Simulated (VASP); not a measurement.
# ScZn (Pm-3m) in VASP: further runs

ScZn is run at these levels: PBEsol; tasks: single point.

Program: VASP 6.6.1. These are calculated values, not measurements. Logs are shortened: lines on timing, memory, paths and dates and some standing lists are left out, and cuts for length are marked.

## Step 1: The cell of the first run

It takes space group Pm-3m (No. 221, cubic). The conventional cell has a = 3.276 Å, b = 3.276 Å, c = 3.276 Å, α = 90.00°, β = 90.00°, γ = 90.00°. Within 3.7 Å of Sc (site symmetry m-3m) lie 8 Zn at 2.84 Å and 6 Sc at 3.28 Å. Within 3.7 Å of Zn (site symmetry m-3m) lie 8 Sc at 2.84 Å and 6 Zn at 3.28 Å.

## Step 2: Single point, PBEsol

INCAR reads:

```
SYSTEM = ScZn
PREC = Accurate
ENCUT = 520
EDIFF = 1E-6
ISMEAR = -1
SIGMA = 0.1
LREAL = .FALSE.
LASPH = .TRUE.
NELM = 80
ALGO = Normal
ISIF = 2
LWAVE = .FALSE.
LCHARG = .FALSE.
GGA = PS
NBANDS = 18
```

KPOINTS reads:

```
Automatic mesh
0
G
  14 14 14
  0 0 0
```

POSCAR reads:

```
ScZn
1.0
    3.2764031509      0.0000000000      0.0000000000
    0.0000000000      3.2764031509      0.0000000000
    0.0000000000      0.0000000000      3.2764031509
Sc Zn
1 1
Direct
    0.0000000000      0.0000000000      0.0000000000
    0.5000000000      0.5000000000      0.5000000000
```

Potentials or basis: VASP PAW PBE potentials, release 64 (Sc_sv, Zn).

Launch:

```console
$ cat potpaw_PBE.64/Sc_sv/POTCAR potpaw_PBE.64/Zn/POTCAR > POTCAR
$ mpirun -np 1 vasp_std > vasp.out
```

OUTCAR:

```text
SYSTEM = ScZn
   PREC = Accurate
   ENCUT = 520
   EDIFF = 1E-6
   ISMEAR = -1
   LREAL = .FALSE.
   LASPH = .TRUE.
   NELM = 80
   ISIF = 2
   GGA = PS

 ion  position               nearest neighbor table
   1  0.000  0.000  0.000-   2 2.84   2 2.84   2 2.84   2 2.84   2 2.84   2 2.84   2 2.84   2 2.84

   2  0.500  0.500  0.500-   1 2.84   1 2.84   1 2.84   1 2.84   1 2.84   1 2.84   1 2.84   1 2.84

  LATTYP: Found a simple cubic cell.
 ALAT       =     3.2764031509

  Lattice vectors:

 A1 = (   3.2764031509,   0.0000000000,   0.0000000000)
 A2 = (   0.0000000000,   3.2764031509,   0.0000000000)
 A3 = (   0.0000000000,   0.0000000000,   3.2764031509)

Analysis of symmetry for initial positions (statically):
=====================================================================
 Subroutine PRICEL returns:
 Original cell was already a primitive cell.

 Routine SETGRP: Setting up the symmetry group for a
 simple cubic supercell.

 Subroutine GETGRP returns: Found 48 space group operations
 (whereof 48 operations were pure point group operations)
 out of a pool of 48 trial point group operations.

The static configuration has the point symmetry O_h .

Analysis of symmetry for dynamics (positions and initial velocities):
=====================================================================
 Subroutine PRICEL returns:
 Original cell was already a primitive cell.

 Routine SETGRP: Setting up the symmetry group for a
 simple cubic supercell.

 Subroutine GETGRP returns: Found 48 space group operations
 (whereof 48 operations were pure point group operations)
 out of a pool of 48 trial point group operations.

The dynamic configuration has the point symmetry O_h .

 Subroutine INISYM returns: Found 48 space group operations
 (whereof 48 operations are pure point group operations),
 and found     1 'primitive' translations

----------------------------------------------------------------------------------------

                                     Primitive cell

  volume of cell :      35.1716

  direct lattice vectors                    reciprocal lattice vectors
     3.276403151  0.000000000  0.000000000     0.305212745  0.000000000  0.000000000
     0.000000000  3.276403151  0.000000000     0.000000000  0.305212745  0.000000000
     0.000000000  0.000000000  3.276403151     0.000000000  0.000000000  0.305212745

  length of vectors
     3.276403151  3.276403151  3.276403151     0.305212745  0.305212745  0.305212745

  position of ions in fractional coordinates (direct lattice)
     0.000000000  0.000000000  0.000000000
     0.500000000  0.500000000  0.500000000

  ion indices of the primitive-cell ions
   primitive index   ion index
                 1           1
                 2           2

----------------------------------------------------------------------------------------

 KPOINTS: Automatic mesh

Automatic generation of k-mesh.
 Grid dimensions read from file:
 generate k-points for:   14   14   14

 Generating k-lattice:

  Cartesian coordinates                     Fractional coordinates (reciprocal lattice)
     0.021800910  0.000000000  0.000000000     0.071428571  0.000000000  0.000000000
     0.000000000  0.021800910  0.000000000     0.000000000  0.071428571  0.000000000
     0.000000000  0.000000000  0.021800910     0.000000000  0.000000000  0.071428571

  Length of vectors
     0.021800910  0.021800910  0.021800910

  Shift w.r.t. Gamma in fractional coordinates (k-lattice)
     0.000000000  0.000000000  0.000000000

 Subroutine IBZKPT returns following result:
 ===========================================

 Found    120 irreducible k-points:

 Following reciprocal coordinates:
            Coordinates               Weight
  0.000000  0.000000  0.000000      1.000000
  0.071429  0.000000  0.000000      6.000000
  0.142857  0.000000  0.000000      6.000000
  0.214286  0.000000  0.000000      6.000000
  0.285714  0.000000  0.000000      6.000000
  0.357143  0.000000  0.000000      6.000000
[... 16 lines left out ...]
  0.285714  0.214286  0.000000     24.000000
  0.357143  0.214286  0.000000     24.000000
 [... further k-points ...]
   k-points           NKPTS =    120   k-points in BZ     NKDIM =    120   number of bands    NBANDS=     18
   number of dos      NEDOS =    301   number of ions     NIONS =      2
   total plane-waves  NPLWV =  13824
   dimension x,y,z NGX =    24 NGY =   24 NGZ =   24
   dimension x,y,z NGXF=    48 NGYF=   48 NGZF=   48
   ions per type =               1   1
   NGX,Y,Z   is equivalent  to a cutoff of  12.18, 12.18, 12.18 a.u.
   NGXF,Y,Z  is equivalent  to a cutoff of  24.36, 24.36, 24.36 a.u.
 SYSTEM =  ScZn
   PREC   = accura    normal or accurate (medium, high low for compatibility)
   ISTART =      0    job   : 0-new  1-cont  2-samecut
   ICHARG =      2    charge: 1-file 2-atom 10-const
   ISPIN  =      1    spin polarized calculation?
   LNONCOLLINEAR =      F non collinear calculations
   LSORBIT =      F    spin-orbit coupling
   LASPH  =      T    aspherical Exc in radial PAW
   ENCUT  =  520.0 eV  38.22 Ry    6.18 a.u.   6.09  6.09  6.09*2*pi/ulx,y,z
   NELM   =     80;   NELMIN=  2; NELMDL= -5     # of ELM steps
   EDIFF  = 0.1E-05   stopping-criterion for ELM
   LREAL  =      F    real-space projection
   EDIFFG = 0.1E-04   stopping-criterion for IOM
   NSW    =      0    number of steps for IOM
   IBRION =     -1    ionic relax: 0-MD 1-quasi-New 2-CG
   NFREE  =      0    steps in history (QN), initial steepest desc. (CG)
   ISIF   =      2    stress and relaxation
   ISYM   =      2    0-nonsym 1-usesym 2-fastsym
   POTIM  = 0.5000    time-step for ionic-motion
   TEBEG  =    0.0;   TEEND  =   0.0 temperature during run
   PSTRESS=    0.0 pullay stress
   NELECT =      23.0000    total number of electrons
   NUPDOWN=      -1.0000    fix difference up-down
   EMIN   =  10.00;   EMAX   =-10.00  energy-range for DOS
   EFERMI =   0.00;   METHOD = LEGACY
   ISMEAR =    -1;   SIGMA  =   0.10  broadening in eV -4-tet -1-fermi 0-gaus
   EFERMI_NEDOS =   21; number of points for ismear=-14 and -15
   IALGO  =     38    algorithm
   IMIX   =      4    mixing-type and parameters
     AMIX     =   0.40;   BMIX     =  1.00
     AMIX_MAG =   1.60;   BMIX_MAG =  1.00
  volume/ion in A,a.u.               =      17.59       118.67
  Fermi-wavevector in a.u.,A,eV,Ry     =   1.420976  2.685255 27.472518  2.019173
  Thomas-Fermi vector in A             =   2.541835
   LORBIT       =      0    0 simple, 1 ext, 2 COOP (PROOUT), +10 PAW based schemes
   GGA     = PS    functional components
   LHFCALC =     F    Hartree Fock is set to
   AEXX    =    0.0000 exact exchange contribution
   IVDW    =     0    specifies the selected vdW correction
   LEPSILON=     F    determine dielectric tensor
   LRPA    =     F    only Hartree local field effects (RPA)
 non-spin polarized calculation
  energy-cutoff  :      520.00
  volume of cell :       35.17
 maximum number of plane-waves:       968
   NGX = 13   NGY = 13   NGZ = 13

 number of electron      22.9999978 magnetization

 Free energy of the ion-electron system (eV)
  ---------------------------------------------------
  ext. energy  EPLUGINS =         0.00000000
  ---------------------------------------------------
  free energy    TOTEN  =        -8.98606325 eV

  energy without entropy =       -8.92682146  energy(sigma->0) =       -8.95644235

 E-fermi :   3.9283     XC(G=0): -11.2473

 val. band max:        3.9241004356   @ k =   0.1429   0.1429   0.0000
 cond. band min:       3.9420998364   @ k =   0.1429   0.1429   0.0714
 fundamental gap:      0.0179994008
 Fermi energy:         3.9282703495

 k-point     1 :       0.0000    0.0000    0.0000
  band No.  band energies     occupation
      1     -45.3079      2.00000
      2     -23.9406      2.00000
      3     -23.9406      2.00000
      4     -23.9406      2.00000
      5      -3.9574      2.00000
      6      -3.3477      2.00000
[... 10 lines left out ...]
     17       9.6439      0.00000
     18       9.6439      0.00000

 k-point     2 :       0.0714    0.0000    0.0000
  band No.  band energies     occupation
      1     -45.3069      2.00000
      2     -23.9522      2.00000
      3     -23.9396      2.00000
      4     -23.9396      2.00000
      5      -3.8767      2.00000
      6      -3.3425      2.00000
[... 10 lines left out ...]
     17       9.8927      0.00000
     18       9.8927      0.00000

 k-point     3 :       0.1429    0.0000    0.0000
  band No.  band energies     occupation
      1     -45.3040      2.00000
      2     -23.9849      2.00000
      3     -23.9369      2.00000
      4     -23.9369      2.00000
      5      -3.6441      2.00000
      6      -3.3277      2.00000
[... 10 lines left out ...]
     17      10.5018      0.00000
     18      10.5018      0.00000

 k-point     4 :       0.2143    0.0000    0.0000
  band No.  band energies     occupation
      1     -45.2998      2.00000
      2     -24.0317      2.00000
      3     -23.9330      2.00000
      4     -23.9330      2.00000
      5      -3.3630      2.00000
      6      -3.3063      2.00000
[... 375 lines left out ...]
      4     -23.9252      2.00000
      5      -3.2812      2.00000
      6      -3.1537      2.00000
[... 10 lines left out ...]
     17       9.5856      0.00000
     18      12.3526      0.00000

 k-point    23 :       0.2857    0.2143    0.0000
  band No.  band energies     occupation
      1     -45.2872      2.00000
      2     -24.0719      2.00000
      3     -24.0154      2.00000
      4     -23.9207      2.00000
      5      -3.2632      2.00000
      6      -3.1715      2.00000
[... 10 lines left out ...]
     17       9.9174      0.00000
     18      12.9825      0.00000

 k-point    24 :       0.3571    0.2143    0.0000
  band No.  band energies     occupation
      1     -45.2830      2.00000
      2     -24.1165      2.00000
      3     -24.0104      2.00000
      4     -23.9167      2.00000
      5      -3.2482      2.00000
      6      -3.1897      2.00000
[... 10 lines left out ...]
     17      10.4551      0.00000
     18      13.6568      0.00000

 [... further k-points ...]

------------------------ aborting loop because EDIFF is reached ----------------------------------------

  FORCE on cell =-STRESS in cart. coord.  units (eV):
  Direction    XX          YY          ZZ          XY          YZ          ZX
  --------------------------------------------------------------------------------------
  -------------------------------------------------------------------------------------
  Total        0.4791280      0.4791280      0.4791280     -0.0000000     -0.0000000      0.0000000
  in kB       21.8257990     21.8257990     21.8257990     -0.0000000     -0.0000000      0.0000000
  external PRESSURE =      21.8257990 kB  Pullay stress =       0.0000000 kB

 VOLUME and BASIS-vectors are now :
 -----------------------------------------------------------------------------
  energy-cutoff  :      520.00
  volume of cell :       35.17
      direct lattice vectors                 reciprocal lattice vectors
     3.276403151  0.000000000  0.000000000     0.305212745  0.000000000  0.000000000
     0.000000000  3.276403151  0.000000000     0.000000000  0.305212745  0.000000000
     0.000000000  0.000000000  3.276403151     0.000000000  0.000000000  0.305212745

 POSITION                                       TOTAL-FORCE (eV/Angst)
 -----------------------------------------------------------------------------------
      0.00000      0.00000      0.00000         0.000000      0.000000      0.000000
      1.63820      1.63820      1.63820         0.000000      0.000000      0.000000
 -----------------------------------------------------------------------------------
    total drift:                                0.000000      0.000000     -0.000000

  FREE ENERGIE OF THE ION-ELECTRON SYSTEM (eV)
  ---------------------------------------------------
  free  energy   TOTEN  =        -8.9860632493 eV

  energy  without entropy=       -8.9268214561  energy(sigma->0) =       -8.95644235
```

It took 38 s on 1 thread of Intel Xeon Platinum 8259CL at 2.50GHz (Skylake/Cascade Lake), shared host; peak memory 0.2 GiB.

What came out:

| Quantity | Value |
| --- | --- |
| Free energy | -8.9861 eV |
| Pressure | 2.2 GPa |
| Band gap on the k mesh | zero (an odd number of electrons rules out a gap without spin polarisation) |

Caveat: the PAW data sets were made with another functional, which shifts forces and pressure a little.

(Part 1 of 2 ends here.)
